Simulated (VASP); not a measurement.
# ScZn (Pm-3m) in VASP: a series of runs

The runs below take ScZn through single point, relaxation of cell and atoms, with PBEsol.

Everything below comes from runs of VASP 6.6.1. Logs are shortened: lines on timing, memory, paths and dates and some standing lists are left out, and cuts for length are marked.

## (1) The cell of the first run

Symmetry: Pm-3m, No. 221, cubic system. The conventional cell has a = 3.302 Å, b = 3.302 Å, c = 3.302 Å, α = 90.00°, β = 90.00°, γ = 90.00°. Within 3.8 Å of Sc (site symmetry m-3m) lie 8 Zn at 2.86 Å and 6 Sc at 3.30 Å. Zn (site symmetry m-3m) has 8 Sc at 2.86 Å and 6 Zn at 3.30 Å within 3.8 Å.

## (2) Single point, PBEsol

The input, INCAR:

```
SYSTEM = ScZn
ALGO     = Normal         ! electronic algorithm
EDIFF    = 1E-6           ! SCF threshold, eV
ENCUT    = 520            ! plane-wave cutoff, eV
GGA      = PS             ! functional
ISIF     = 2              ! what is computed and relaxed
ISMEAR   = -1             ! smearing method
LASPH    = .True.         ! aspherical terms in the spheres
LCHARG   = .False.        ! write CHGCAR
LREAL    = .False.        ! projectors in reciprocal space
LWAVE    = .False.        ! write WAVECAR
NBANDS   = 18             ! bands
NELM     = 80             ! most SCF steps
PREC     = Accurate       ! precision mode
SIGMA    = 0.1            ! smearing width, eV
```

The input, KPOINTS:

```
k-points
0
Gamma
  14 14 14
  0 0 0
```

The input, POSCAR:

```
ScZn
1.0
    3.3016382201      0.0000000000      0.0000000000
    0.0000000000      3.3016382201      0.0000000000
    0.0000000000      0.0000000000      3.3016382201
Sc Zn
1 1
Direct
    0.0000000000      0.0000000000      0.0000000000
    0.5000000000      0.5000000000      0.5000000000
```

Potentials or basis: VASP PAW PBE potentials, release 64 (Sc_sv, Zn).

On the command line:

```
> cat potpaw_PBE.64/Sc_sv/POTCAR potpaw_PBE.64/Zn/POTCAR > POTCAR
> mpirun -np 1 vasp_std > vasp.out
```

OUTCAR:

```text
SYSTEM = ScZn
   EDIFF = 1E-6
   ENCUT = 520
   GGA = PS
   ISIF = 2
   ISMEAR = -1
   LASPH = .True.
   LREAL = .False.
   NELM = 80
   PREC = Accurate

 ion  position               nearest neighbor table
   1  0.000  0.000  0.000-   2 2.86   2 2.86   2 2.86   2 2.86   2 2.86   2 2.86   2 2.86   2 2.86

   2  0.500  0.500  0.500-   1 2.86   1 2.86   1 2.86   1 2.86   1 2.86   1 2.86   1 2.86   1 2.86

  LATTYP: Found a simple cubic cell.
 ALAT       =     3.3016382201

  Lattice vectors:

 A1 = (   3.3016382201,   0.0000000000,   0.0000000000)
 A2 = (   0.0000000000,   3.3016382201,   0.0000000000)
 A3 = (   0.0000000000,   0.0000000000,   3.3016382201)

Analysis of symmetry for initial positions (statically):
=====================================================================
 Subroutine PRICEL returns:
 Original cell was already a primitive cell.

 Routine SETGRP: Setting up the symmetry group for a
 simple cubic supercell.

 Subroutine GETGRP returns: Found 48 space group operations
 (whereof 48 operations were pure point group operations)
 out of a pool of 48 trial point group operations.

The static configuration has the point symmetry O_h .

Analysis of symmetry for dynamics (positions and initial velocities):
=====================================================================
 Subroutine PRICEL returns:
 Original cell was already a primitive cell.

 Routine SETGRP: Setting up the symmetry group for a
 simple cubic supercell.

 Subroutine GETGRP returns: Found 48 space group operations
 (whereof 48 operations were pure point group operations)
 out of a pool of 48 trial point group operations.

The dynamic configuration has the point symmetry O_h .

 Subroutine INISYM returns: Found 48 space group operations
 (whereof 48 operations are pure point group operations),
 and found     1 'primitive' translations

----------------------------------------------------------------------------------------

                                     Primitive cell

  volume of cell :      35.9905

  direct lattice vectors                    reciprocal lattice vectors
     3.301638220  0.000000000  0.000000000     0.302879944  0.000000000  0.000000000
     0.000000000  3.301638220  0.000000000     0.000000000  0.302879944  0.000000000
     0.000000000  0.000000000  3.301638220     0.000000000  0.000000000  0.302879944

  length of vectors
     3.301638220  3.301638220  3.301638220     0.302879944  0.302879944  0.302879944

  position of ions in fractional coordinates (direct lattice)
     0.000000000  0.000000000  0.000000000
     0.500000000  0.500000000  0.500000000

  ion indices of the primitive-cell ions
   primitive index   ion index
                 1           1
                 2           2

----------------------------------------------------------------------------------------

 KPOINTS: k-points

Automatic generation of k-mesh.
 Grid dimensions read from file:
 generate k-points for:   14   14   14

 Generating k-lattice:

  Cartesian coordinates                     Fractional coordinates (reciprocal lattice)
     0.021634282  0.000000000  0.000000000     0.071428571  0.000000000  0.000000000
     0.000000000  0.021634282  0.000000000     0.000000000  0.071428571  0.000000000
     0.000000000  0.000000000  0.021634282     0.000000000  0.000000000  0.071428571

  Length of vectors
     0.021634282  0.021634282  0.021634282

  Shift w.r.t. Gamma in fractional coordinates (k-lattice)
     0.000000000  0.000000000  0.000000000

 Subroutine IBZKPT returns following result:
 ===========================================

 Found    120 irreducible k-points:

 Following reciprocal coordinates:
            Coordinates               Weight
  0.000000  0.000000  0.000000      1.000000
  0.071429  0.000000  0.000000      6.000000
  0.142857  0.000000  0.000000      6.000000
  0.214286  0.000000  0.000000      6.000000
  0.285714  0.000000  0.000000      6.000000
  0.357143  0.000000  0.000000      6.000000
[... 16 lines left out ...]
  0.285714  0.214286  0.000000     24.000000
  0.357143  0.214286  0.000000     24.000000
 [... further k-points ...]
   k-points           NKPTS =    120   k-points in BZ     NKDIM =    120   number of bands    NBANDS=     18
   number of dos      NEDOS =    301   number of ions     NIONS =      2
   total plane-waves  NPLWV =  21952
   dimension x,y,z NGX =    28 NGY =   28 NGZ =   28
   dimension x,y,z NGXF=    56 NGYF=   56 NGZF=   56
   ions per type =               1   1
   NGX,Y,Z   is equivalent  to a cutoff of  14.10, 14.10, 14.10 a.u.
   NGXF,Y,Z  is equivalent  to a cutoff of  28.20, 28.20, 28.20 a.u.
 SYSTEM =  ScZn
   PREC   = accura    normal or accurate (medium, high low for compatibility)
   ISTART =      0    job   : 0-new  1-cont  2-samecut
   ICHARG =      2    charge: 1-file 2-atom 10-const
   ISPIN  =      1    spin polarized calculation?
   LNONCOLLINEAR =      F non collinear calculations
   LSORBIT =      F    spin-orbit coupling
   LASPH  =      T    aspherical Exc in radial PAW
   ENCUT  =  520.0 eV  38.22 Ry    6.18 a.u.   6.14  6.14  6.14*2*pi/ulx,y,z
   NELM   =     80;   NELMIN=  2; NELMDL= -5     # of ELM steps
   EDIFF  = 0.1E-05   stopping-criterion for ELM
   LREAL  =      F    real-space projection
   EDIFFG = 0.1E-04   stopping-criterion for IOM
   NSW    =      0    number of steps for IOM
   IBRION =     -1    ionic relax: 0-MD 1-quasi-New 2-CG
   NFREE  =      0    steps in history (QN), initial steepest desc. (CG)
   ISIF   =      2    stress and relaxation
   ISYM   =      2    0-nonsym 1-usesym 2-fastsym
   POTIM  = 0.5000    time-step for ionic-motion
   TEBEG  =    0.0;   TEEND  =   0.0 temperature during run
   PSTRESS=    0.0 pullay stress
   NELECT =      23.0000    total number of electrons
   NUPDOWN=      -1.0000    fix difference up-down
   EMIN   =  10.00;   EMAX   =-10.00  energy-range for DOS
   EFERMI =   0.00;   METHOD = LEGACY
   ISMEAR =    -1;   SIGMA  =   0.10  broadening in eV -4-tet -1-fermi 0-gaus
   EFERMI_NEDOS =   21; number of points for ismear=-14 and -15
   IALGO  =     38    algorithm
   IMIX   =      4    mixing-type and parameters
     AMIX     =   0.40;   BMIX     =  1.00
     AMIX_MAG =   1.60;   BMIX_MAG =  1.00
  volume/ion in A,a.u.               =      18.00       121.44
  Fermi-wavevector in a.u.,A,eV,Ry     =   1.410115  2.664732 27.054167  1.988425
  Thomas-Fermi vector in A             =   2.532102
   LORBIT       =      0    0 simple, 1 ext, 2 COOP (PROOUT), +10 PAW based schemes
   GGA     = PS    functional components
   LHFCALC =     F    Hartree Fock is set to
   AEXX    =    0.0000 exact exchange contribution
   IVDW    =     0    specifies the selected vdW correction
   LEPSILON=     F    determine dielectric tensor
   LRPA    =     F    only Hartree local field effects (RPA)
 non-spin polarized calculation
  energy-cutoff  :      520.00
  volume of cell :       35.99
 maximum number of plane-waves:       992
 NGX is ok and might be reduce to    28
   NGX = 13   NGY = 13   NGZ = 13

 number of electron      23.0000013 magnetization

 Free energy of the ion-electron system (eV)
  ---------------------------------------------------
  ext. energy  EPLUGINS =         0.00000000
  ---------------------------------------------------
  free energy    TOTEN  =        -8.99243808 eV

  energy without entropy =       -8.93297254  energy(sigma->0) =       -8.96270531

 E-fermi :   3.7842     XC(G=0): -11.1366

 val. band max:        3.7801148247   @ k =   0.1429   0.1429   0.0000
 cond. band min:       3.7980041610   @ k =   0.1429   0.1429   0.0714
 fundamental gap:      0.0178893363
 Fermi energy:         3.7842184070

 k-point     1 :       0.0000    0.0000    0.0000
  band No.  band energies     occupation
      1     -45.5193      2.00000
      2     -24.1538      2.00000
      3     -24.1538      2.00000
      4     -24.1538      2.00000
      5      -4.0074      2.00000
      6      -3.4400      2.00000
[... 10 lines left out ...]
     17       9.3877      0.00000
     18       9.3877      0.00000

 k-point     2 :       0.0714    0.0000    0.0000
  band No.  band energies     occupation
      1     -45.5183      2.00000
      2     -24.1645      2.00000
      3     -24.1529      2.00000
      4     -24.1529      2.00000
      5      -3.9283      2.00000
      6      -3.4350      2.00000
[... 10 lines left out ...]
     17       9.6287      0.00000
     18       9.6287      0.00000

 k-point     3 :       0.1429    0.0000    0.0000
  band No.  band energies     occupation
      1     -45.5157      2.00000
      2     -24.1945      2.00000
      3     -24.1505      2.00000
      4     -24.1505      2.00000
      5      -3.7014      2.00000
      6      -3.4212      2.00000
[... 10 lines left out ...]
     17      10.2215      0.00000
     18      10.2215      0.00000

 k-point     4 :       0.2143    0.0000    0.0000
  band No.  band energies     occupation
      1     -45.5119      2.00000
      2     -24.2375      2.00000
      3     -24.1469      2.00000
      4     -24.1469      2.00000
      5      -3.4426      2.00000
      6      -3.4012      2.00000
[... 375 lines left out ...]
      4     -24.1397      2.00000
      5      -3.3760      2.00000
      6      -3.2562      2.00000
[... 10 lines left out ...]
     17       9.2752      0.00000
     18      12.0315      0.00000

 k-point    23 :       0.2857    0.2143    0.0000
  band No.  band energies     occupation
      1     -45.5006      2.00000
      2     -24.2746      2.00000
      3     -24.2227      2.00000
      4     -24.1356      2.00000
      5      -3.3594      2.00000
      6      -3.2744      2.00000
[... 10 lines left out ...]
     17       9.6028      0.00000
     18      12.6505      0.00000

 k-point    24 :       0.3571    0.2143    0.0000
  band No.  band energies     occupation
      1     -45.4969      2.00000
      2     -24.3156      2.00000
      3     -24.2181      2.00000
      4     -24.1319      2.00000
      5      -3.3453      2.00000
      6      -3.2927      2.00000
[... 10 lines left out ...]
     17      10.1329      0.00000
     18      13.3006      0.00000

 [... further k-points ...]

------------------------ aborting loop because EDIFF is reached ----------------------------------------

  FORCE on cell =-STRESS in cart. coord.  units (eV):
  Direction    XX          YY          ZZ          XY          YZ          ZX
  --------------------------------------------------------------------------------------
  -------------------------------------------------------------------------------------
  Total        0.0360517      0.0360517      0.0360517      0.0000000     -0.0000000      0.0000000
  in kB        1.6049005      1.6049005      1.6049005      0.0000000     -0.0000000      0.0000000
  external PRESSURE =       1.6049005 kB  Pullay stress =       0.0000000 kB

 VOLUME and BASIS-vectors are now :
 -----------------------------------------------------------------------------
  energy-cutoff  :      520.00
  volume of cell :       35.99
      direct lattice vectors                 reciprocal lattice vectors
     3.301638220  0.000000000  0.000000000     0.302879944  0.000000000  0.000000000
     0.000000000  3.301638220  0.000000000     0.000000000  0.302879944  0.000000000
     0.000000000  0.000000000  3.301638220     0.000000000  0.000000000  0.302879944

 POSITION                                       TOTAL-FORCE (eV/Angst)
 -----------------------------------------------------------------------------------
      0.00000      0.00000      0.00000         0.000000      0.000000      0.000000
      1.65082      1.65082      1.65082         0.000000      0.000000      0.000000
 -----------------------------------------------------------------------------------
    total drift:                                0.000000      0.000000      0.000000

  FREE ENERGIE OF THE ION-ELECTRON SYSTEM (eV)
  ---------------------------------------------------
  free  energy   TOTEN  =        -8.9924380845 eV

  energy  without entropy=       -8.9329725408  energy(sigma->0) =       -8.96270531
```

It took 76 s on 1 thread of Intel Xeon Platinum 8259CL at 2.50GHz (Skylake/Cascade Lake), shared host; peak memory 0.21 GiB.

Results:

* Free energy: -8.9924 eV
* Pressure: 0.2 GPa
* Band gap on the k mesh: zero (an odd number of electrons rules out a gap without spin polarisation)

Levels at points of the mesh, in eV from the Fermi level:
| k point | band 9 | band 10 | band 11 | band 12 | band 13 | band 14 | band 15 | band 16 |
| --- | --- | --- | --- | --- | --- | --- | --- | --- |
| (0.00, 0.00, 0.00) | -6.90 | -6.90 | 0.10 | 0.10 | 3.09 | 3.09 | 3.09 | 5.60 |
| (0.50, 0.00, 0.00) | -6.87 | -4.44 | -3.70 | 0.38 | 1.28 | 1.28 | 3.12 | 4.13 |
| (0.50, 0.50, 0.00) | -6.71 | -3.61 | -0.58 | -0.58 | 0.29 | 2.24 | 2.24 | 3.85 |
| (0.50, 0.50, 0.50) | -6.70 | -1.76 | -1.76 | -1.76 | 0.93 | 3.92 | 3.92 | 5.22 |

Caveat: the PAW data sets were made with another functional, which shifts forces and pressure a little.

(Part 1 of 2 ends here.)
